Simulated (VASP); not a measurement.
# Cu3Pt (Pm-3m) in VASP: a series of runs

The runs below take Cu3Pt through single point, with r2SCAN.

All numbers are computed with VASP 6.6.1; they aren't measurements. Logs are shortened: lines on timing, memory, paths and dates and some standing lists are left out, and cuts for length are marked.

## Step 1: The cell of the first run

The structure is cubic, space group Pm-3m (No. 221). Conventional cell: a = 3.661 Å, b = 3.661 Å, c = 3.661 Å, α = 90.00°, β = 90.00°, γ = 90.00°. Cu (site symmetry 4/mmm) has 8 Cu at 2.59 Å and 4 Pt at 2.59 Å within 3.4 Å. Pt (site symmetry m-3m) has 12 Cu at 2.59 Å within 3.4 Å.

## Step 2: Single point, r2SCAN

POSCAR

```
Cu3Pt
1.0
    3.6613153500      0.0000000000      0.0000000000
    0.0000000000      3.6613153500      0.0000000000
    0.0000000000      0.0000000000      3.6613153500
Cu Pt
3 1
Direct
    0.0000000000      0.5000000000      0.5000000000
    0.5000000000      0.0000000000      0.5000000000
    0.5000000000      0.5000000000      0.0000000000
    0.0000000000      0.0000000000      0.0000000000
```

INCAR.step1

```
ALGO     = Normal         # electronic algorithm
EDIFF    = 1E-4           # SCF threshold, eV
ENCUT    = 520            # plane-wave cutoff, eV
GGA      = PE             # functional
ISMEAR   = -1             # smearing method
LASPH    = T              # aspherical terms in the spheres
LCHARG   = F              # write CHGCAR
LREAL    = F              # projectors in reciprocal space
LWAVE    = T              # write WAVECAR
NBANDS   = 30             # bands
NELM     = 100            # most SCF steps
PREC     = Accurate       # precision mode
SIGMA    = 0.1            # smearing width, eV
```

INCAR.step2

```
ALGO     = Normal         # electronic algorithm
EDIFF    = 1E-7           # SCF threshold, eV
ENCUT    = 520            # plane-wave cutoff, eV
ISIF     = 2              # what is computed and relaxed
ISMEAR   = -1             # smearing method
ISTART   = 1            
LASPH    = T              # aspherical terms in the spheres
LCHARG   = F              # write CHGCAR
LMIXTAU  = T            
LREAL    = F              # projectors in reciprocal space
LWAVE    = F              # write WAVECAR
METAGGA  = R2SCAN         # meta-GGA
NBANDS   = 30             # bands
NELM     = 100            # most SCF steps
PREC     = Accurate       # precision mode
SIGMA    = 0.1            # smearing width, eV
```

KPOINTS

```
k-points
0
Gamma
  9 9 9
```

Potentials or basis: VASP PAW PBE potentials, release 64 (Cu, Pt).

Started as:

```sh
cat potpaw_PBE.64/Cu/POTCAR potpaw_PBE.64/Pt/POTCAR > POTCAR
cp INCAR.step1 INCAR
mpirun -np 1 vasp_std > vasp.out
cp INCAR.step2 INCAR
mpirun -np 1 vasp_std > vasp.out
```

OUTCAR:

```text
EDIFF = 1E-7
   ENCUT = 520
   ISIF = 2
   ISMEAR = -1
   ISTART = 1
   LASPH = T
   LREAL = F
   METAGGA = R2SCAN
   NELM = 100
   PREC = Accurate

 ion  position               nearest neighbor table
   1  0.000  0.500  0.500-   2 2.59   3 2.59   4 2.59   3 2.59   4 2.59   2 2.59   4 2.59   4 2.59
                             2 2.59   3 2.59   3 2.59   2 2.59
   2  0.500  0.000  0.500-   1 2.59   3 2.59   4 2.59   3 2.59   4 2.59   1 2.59   3 2.59   3 2.59
                             1 2.59   4 2.59   4 2.59   1 2.59
   3  0.500  0.500  0.000-   1 2.59   2 2.59   4 2.59   1 2.59   2 2.59   2 2.59   4 2.59   2 2.59
                             1 2.59   4 2.59   1 2.59   4 2.59
   4  0.000  0.000  0.000-   1 2.59   2 2.59   3 2.59   1 2.59   2 2.59   1 2.59   3 2.59   1 2.59
                             2 2.59   3 2.59   2 2.59   3 2.59

  LATTYP: Found a simple cubic cell.
 ALAT       =     3.6613153500

  Lattice vectors:

 A1 = (   3.6613153500,   0.0000000000,   0.0000000000)
 A2 = (   0.0000000000,   3.6613153500,   0.0000000000)
 A3 = (   0.0000000000,   0.0000000000,   3.6613153500)

Analysis of symmetry for initial positions (statically):
=====================================================================
 Subroutine PRICEL returns:
 Original cell was already a primitive cell.

 Routine SETGRP: Setting up the symmetry group for a
 simple cubic supercell.

 Subroutine GETGRP returns: Found 48 space group operations
 (whereof 48 operations were pure point group operations)
 out of a pool of 48 trial point group operations.

The static configuration has the point symmetry O_h .

Analysis of symmetry for dynamics (positions and initial velocities):
=====================================================================
 Subroutine PRICEL returns:
 Original cell was already a primitive cell.

 Routine SETGRP: Setting up the symmetry group for a
 simple cubic supercell.

 Subroutine GETGRP returns: Found 48 space group operations
 (whereof 48 operations were pure point group operations)
 out of a pool of 48 trial point group operations.

The dynamic configuration has the point symmetry O_h .

 Subroutine INISYM returns: Found 48 space group operations
 (whereof 48 operations are pure point group operations),
 and found     1 'primitive' translations

----------------------------------------------------------------------------------------

                                     Primitive cell

  volume of cell :      49.0808

  direct lattice vectors                    reciprocal lattice vectors
     3.661315350  0.000000000  0.000000000     0.273125886  0.000000000  0.000000000
     0.000000000  3.661315350  0.000000000     0.000000000  0.273125886  0.000000000
     0.000000000  0.000000000  3.661315350     0.000000000  0.000000000  0.273125886

  length of vectors
     3.661315350  3.661315350  3.661315350     0.273125886  0.273125886  0.273125886

  position of ions in fractional coordinates (direct lattice)
     0.000000000  0.500000000  0.500000000
     0.500000000  0.000000000  0.500000000
     0.500000000  0.500000000  0.000000000
     0.000000000  0.000000000  0.000000000

  ion indices of the primitive-cell ions
   primitive index   ion index
                 1           1
                 2           2
                 3           3
                 4           4

----------------------------------------------------------------------------------------

 KPOINTS: k-points

Automatic generation of k-mesh.
 Grid dimensions read from file:
 generate k-points for:    9    9    9

 Generating k-lattice:

  Cartesian coordinates                     Fractional coordinates (reciprocal lattice)
     0.030347321  0.000000000  0.000000000     0.111111111  0.000000000  0.000000000
     0.000000000  0.030347321  0.000000000     0.000000000  0.111111111  0.000000000
     0.000000000  0.000000000  0.030347321     0.000000000  0.000000000  0.111111111

  Length of vectors
     0.030347321  0.030347321  0.030347321

  Shift w.r.t. Gamma in fractional coordinates (k-lattice)
     0.000000000  0.000000000  0.000000000

 Subroutine IBZKPT returns following result:
 ===========================================

 Found     35 irreducible k-points:

 Following reciprocal coordinates:
            Coordinates               Weight
  0.000000  0.000000  0.000000      1.000000
  0.111111  0.000000  0.000000      6.000000
  0.222222  0.000000  0.000000      6.000000
  0.333333  0.000000  0.000000      6.000000
  0.444444  0.000000  0.000000      6.000000
  0.111111  0.111111  0.000000     12.000000
[... 16 lines left out ...]
  0.333333  0.333333  0.111111     24.000000
  0.444444  0.333333  0.111111     48.000000
 [... further k-points ...]
   k-points           NKPTS =     35   k-points in BZ     NKDIM =     35   number of bands    NBANDS=     30
   number of dos      NEDOS =    301   number of ions     NIONS =      4
   total plane-waves  NPLWV =  21952
   dimension x,y,z NGX =    28 NGY =   28 NGZ =   28
   dimension x,y,z NGXF=    56 NGYF=   56 NGZF=   56
   ions per type =               3   1
   NGX,Y,Z   is equivalent  to a cutoff of  12.71, 12.71, 12.71 a.u.
   NGXF,Y,Z  is equivalent  to a cutoff of  25.43, 25.43, 25.43 a.u.
 SYSTEM =  unknown system
   PREC   = accura    normal or accurate (medium, high low for compatibility)
   ISTART =      1    job   : 0-new  1-cont  2-samecut
   ICHARG =      0    charge: 1-file 2-atom 10-const
   ISPIN  =      1    spin polarized calculation?
   LNONCOLLINEAR =      F non collinear calculations
   LSORBIT =      F    spin-orbit coupling
   LASPH  =      T    aspherical Exc in radial PAW
   ENCUT  =  520.0 eV  38.22 Ry    6.18 a.u.   6.81  6.81  6.81*2*pi/ulx,y,z
   NELM   =    100;   NELMIN=  2; NELMDL=  0     # of ELM steps
   EDIFF  = 0.1E-06   stopping-criterion for ELM
   LREAL  =      F    real-space projection
   EDIFFG = 0.1E-05   stopping-criterion for IOM
   NSW    =      0    number of steps for IOM
   IBRION =     -1    ionic relax: 0-MD 1-quasi-New 2-CG
   NFREE  =      0    steps in history (QN), initial steepest desc. (CG)
   ISIF   =      2    stress and relaxation
   ISYM   =      2    0-nonsym 1-usesym 2-fastsym
   POTIM  = 0.5000    time-step for ionic-motion
   TEBEG  =    0.0;   TEEND  =   0.0 temperature during run
   PSTRESS=    0.0 pullay stress
   NELECT =      43.0000    total number of electrons
   NUPDOWN=      -1.0000    fix difference up-down
   EMIN   =  10.00;   EMAX   =-10.00  energy-range for DOS
   EFERMI =   0.00;   METHOD = LEGACY
   ISMEAR =    -1;   SIGMA  =   0.10  broadening in eV -4-tet -1-fermi 0-gaus
   EFERMI_NEDOS =   21; number of points for ismear=-14 and -15
   IALGO  =     38    algorithm
   IMIX   =      4    mixing-type and parameters
     AMIX     =   0.40;   BMIX     =  1.00
     AMIX_MAG =   1.60;   BMIX_MAG =  1.00
  volume/ion in A,a.u.               =      12.27        82.80
  Fermi-wavevector in a.u.,A,eV,Ry     =   1.566488  2.960234 33.387144  2.453886
  Thomas-Fermi vector in A             =   2.668809
   LORBIT       =      0    0 simple, 1 ext, 2 COOP (PROOUT), +10 PAW based schemes
   METAGGA = R2SCAN    functional components
   LHFCALC =     F    Hartree Fock is set to
   AEXX    =    0.0000 exact exchange contribution
   IVDW    =     0    specifies the selected vdW correction
   LEPSILON=     F    determine dielectric tensor
   LRPA    =     F    only Hartree local field effects (RPA)
 non-spin polarized calculation
  energy-cutoff  :      520.00
  volume of cell :       49.08
 maximum number of plane-waves:      1357
 NGX is ok and might be reduce to    28
   NGX = 13   NGY = 13   NGZ = 13

 number of electron      43.0000064 magnetization

 Free energy of the ion-electron system (eV)
  ---------------------------------------------------
  ext. energy  EPLUGINS =         0.00000000
  ---------------------------------------------------
  free energy    TOTEN  =       -84.62811259 eV

  energy without entropy =      -84.57454398  energy(sigma->0) =      -84.60132829

 E-fermi :   8.5663     XC(G=0): -14.1584

 val. band max:        8.5621014983   @ k =   0.4444   0.4444   0.1111
 cond. band min:       8.5907957815   @ k =   0.4444   0.4444   0.4444
 fundamental gap:      0.0286942832
 Fermi energy:         8.5663069355

 k-point     1 :       0.0000    0.0000    0.0000
  band No.  band energies     occupation
      1      -1.2509      2.00000
      2       2.6404      2.00000
      3       2.6404      2.00000
      4       3.5701      2.00000
      5       3.5701      2.00000
      6       3.5701      2.00000
[... 22 lines left out ...]
     29      21.0876      0.00000
     30      21.0876      0.00000

 k-point     2 :       0.1111    0.0000    0.0000
  band No.  band energies     occupation
      1      -1.0856      2.00000
      2       2.7173      2.00000
      3       2.7201      2.00000
      4       3.6184      2.00000
      5       3.6280      2.00000
      6       3.6280      2.00000
[... 22 lines left out ...]
     29      21.0261      0.00000
     30      21.0261      0.00000

 k-point     3 :       0.2222    0.0000    0.0000
  band No.  band energies     occupation
      1      -0.6027      2.00000
      2       2.8850      2.00000
      3       2.9274      2.00000
      4       3.7549      2.00000
      5       3.8004      2.00000
      6       3.8004      2.00000
[... 22 lines left out ...]
     29      20.5836      0.00000
     30      20.7936      0.00000

 k-point     4 :       0.3333    0.0000    0.0000
  band No.  band energies     occupation
      1       0.1490      2.00000
      2       2.8577      2.00000
      3       3.2025      2.00000
      4       3.9502      2.00000
      5       4.0779      2.00000
      6       4.0779      2.00000
[... 616 lines left out ...]
     29      21.5468      0.00000
     30      22.3796      0.00000

 k-point    23 :       0.3333    0.3333    0.1111
  band No.  band energies     occupation
      1       1.4970      2.00000
      2       3.2738      2.00000
      3       3.6298      2.00000
      4       4.1292      2.00000
      5       4.3963      2.00000
      6       4.4074      2.00000
[... 22 lines left out ...]
     29      22.6718      0.00000
     30      22.6867      0.00000

 k-point    24 :       0.4444    0.3333    0.1111
  band No.  band energies     occupation
      1       2.2339      2.00000
      2       2.9134      2.00000
      3       3.7328      2.00000
      4       4.0882      2.00000
      5       4.4050      2.00000
      6       4.7726      2.00000
[... 22 lines left out ...]
     29      21.5446      0.00000
     30      22.2527      0.00000

 [... further k-points ...]

------------------------ aborting loop because EDIFF is reached ----------------------------------------

  FORCE on cell =-STRESS in cart. coord.  units (eV):
  Direction    XX          YY          ZZ          XY          YZ          ZX
  --------------------------------------------------------------------------------------
  -------------------------------------------------------------------------------------
  Total        1.4249363      1.4249363      1.4249363     -0.0000000      0.0000000     -0.0000000
  in kB       46.5151699     46.5151699     46.5151699     -0.0000000      0.0000000     -0.0000000
  external PRESSURE =      46.5151699 kB  Pullay stress =       0.0000000 kB

 VOLUME and BASIS-vectors are now :
 -----------------------------------------------------------------------------
  energy-cutoff  :      520.00
  volume of cell :       49.08
      direct lattice vectors                 reciprocal lattice vectors
     3.661315350  0.000000000  0.000000000     0.273125886  0.000000000  0.000000000
     0.000000000  3.661315350  0.000000000     0.000000000  0.273125886  0.000000000
     0.000000000  0.000000000  3.661315350     0.000000000  0.000000000  0.273125886

 POSITION                                       TOTAL-FORCE (eV/Angst)
 -----------------------------------------------------------------------------------
      0.00000      1.83066      1.83066         0.000000      0.000000      0.000000
      1.83066      0.00000      1.83066         0.000000      0.000000      0.000000
      1.83066      1.83066      0.00000         0.000000      0.000000      0.000000
      0.00000      0.00000      0.00000         0.000000      0.000000      0.000000
 -----------------------------------------------------------------------------------
    total drift:                                0.000000      0.000000      0.000000

  FREE ENERGIE OF THE ION-ELECTRON SYSTEM (eV)
  ---------------------------------------------------
  free  energy   TOTEN  =       -84.6281125909 eV

  energy  without entropy=      -84.5745439825  energy(sigma->0) =      -84.60132829
```

It took 1.8 min on 1 thread of Intel Xeon 6975P-C (Granite Rapids), shared host; peak memory 0.19 GiB.

Results:

```
Free energy            : -84.6281 eV
Pressure               : 4.7 GPa
Band gap on the k mesh : zero (an odd number of electrons rules out a gap without spin polarisation)
```

Caveat: the cell stands under pressure; the PAW data sets were made with another functional, which shifts forces and pressure a little; spin-orbit coupling is left out, which moves the levels of the heavy elements.

## Step 3: Single point, r2SCAN

This run uses another cell than the first one, of 12.52 Å³/atom.

POSCAR

```
Cu3Pt
1.0
    3.6860547165      0.0000000000      0.0000000000
    0.0000000000      3.6860547165      0.0000000000
    0.0000000000      0.0000000000      3.6860547165
Cu Pt
3 1
Direct
    0.0000000000      0.5000000000      0.5000000000
    0.5000000000      0.0000000000      0.5000000000
    0.5000000000      0.5000000000      0.0000000000
    0.0000000000      0.0000000000      0.0000000000
```

INCAR.step1

```
ALGO = Normal
EDIFF = 1E-4
ENCUT = 520
GGA = PE
ISMEAR = -1
LASPH = T
LCHARG = F
LREAL = F
LWAVE = T
NBANDS = 30
NELM = 100
PREC = Accurate
SIGMA = 0.1
```

INCAR.step2

```
ALGO = Normal
EDIFF = 1E-6
ENCUT = 520
ISIF = 2
ISMEAR = -1
ISTART = 1
LASPH = T
LCHARG = F
LMIXTAU = T
LREAL = F
LWAVE = F
METAGGA = R2SCAN
NBANDS = 30
NELM = 100
PREC = Accurate
SIGMA = 0.1
```

KPOINTS is that of step 2.

Potentials or basis: VASP PAW PBE potentials, release 64 (Cu, Pt).

Started as:

```sh
cat potpaw_PBE.64/Cu/POTCAR potpaw_PBE.64/Pt/POTCAR > POTCAR
cp INCAR.step1 INCAR
mpirun -np 1 vasp_std > vasp.out
cp INCAR.step2 INCAR
mpirun -np 1 vasp_std > vasp.out
```

Run time: 93 s. Hardware: 1 thread of Intel Xeon 6975P-C (Granite Rapids), shared host; peak memory 0.19 GiB.

The run converged. Its results:

| Quantity | Value |
| --- | --- |
| Free energy | -84.6451 eV |
| Pressure | 0.6 GPa |
| Band gap on the k mesh | zero (an odd number of electrons rules out a gap without spin polarisation) |

Levels at points of the mesh, in eV from the Fermi level:
| k point | band 17 | band 18 | band 19 | band 20 | band 21 | band 22 | band 23 | band 24 | band 25 | band 26 |
| --- | --- | --- | --- | --- | --- | --- | --- | --- | --- | --- |
| (0.00, 0.00, 0.00) | -0.78 | -0.78 | -0.15 | -0.15 | -0.15 | 2.00 | 2.00 | 2.00 | 7.54 | 9.55 |

Caveat: the PAW data sets were made with another functional, which shifts forces and pressure a little; spin-orbit coupling is left out, which moves the levels of the heavy elements.

## Step 4: Single point, r2SCAN

This run uses another cell than the first one, of 12.52 Å³/atom.

POSCAR

```
Cu3Pt
1.0
    3.6860547200      0.0000000000      0.0000000000
    0.0000000000      3.6860547200      0.0000000000
    0.0000000000      0.0000000000      3.6860547200
Cu Pt
3 1
Direct
    0.0000000000      0.5000000000      0.5000000000
    0.5000000000      0.0000000000      0.5000000000
    0.5000000000      0.5000000000      0.0000000000
    0.0000000000      0.0000000000      0.0000000000
```

INCAR.step1

```
ALGO = Normal ; EDIFF = 1E-4
ENCUT = 520 ; GGA = PE
ISMEAR = -1 ; LASPH = True
LCHARG = False ; LREAL = False
LWAVE = True ; NBANDS = 30
NELM = 60 ; PREC = Accurate
SIGMA = 0.1
```

INCAR.step2

```
ALGO = Normal ; EDIFF = 1E-6
ENCUT = 520 ; ISIF = 2
ISMEAR = -1 ; ISTART = 1
LASPH = True ; LCHARG = True
LELF = True ; LMIXTAU = True
LREAL = False ; LVHAR = True
LWAVE = False ; METAGGA = R2SCAN
NBANDS = 30 ; NELM = 60
PREC = Accurate ; SIGMA = 0.1
```

KPOINTS is that of step 3.

Started as:

```sh
cat potpaw_PBE.64/Cu/POTCAR potpaw_PBE.64/Pt/POTCAR > POTCAR
cp INCAR.step1 INCAR
mpirun -np 1 vasp_std > vasp.out
cp INCAR.step2 INCAR
mpirun -np 1 vasp_std > vasp.out
```

It took 82 s on 1 thread of Intel Xeon 6975P-C (Granite Rapids), shared host; peak memory 0.19 GiB.

It converged, with:

```yaml
Free_energy: -84.6451 eV
Pressure: 0.6 GPa
Band_gap_on_the_k_mesh: zero (an odd number of electrons rules out a gap without spin polarisation)
```

Levels at points of the mesh, in eV from the Fermi level:
```tsv
k point	band 18	band 19	band 20	band 21	band 22	band 23	band 24	band 25
(0.00, 0.00, 0.00)	-0.78	-0.15	-0.15	-0.15	2.00	2.00	2.00	7.54
```

Caveat: the PAW data sets were made with another functional, which shifts forces and pressure a little; spin-orbit coupling is left out, which moves the levels of the heavy elements.

(Part 1 of 2 ends here.)
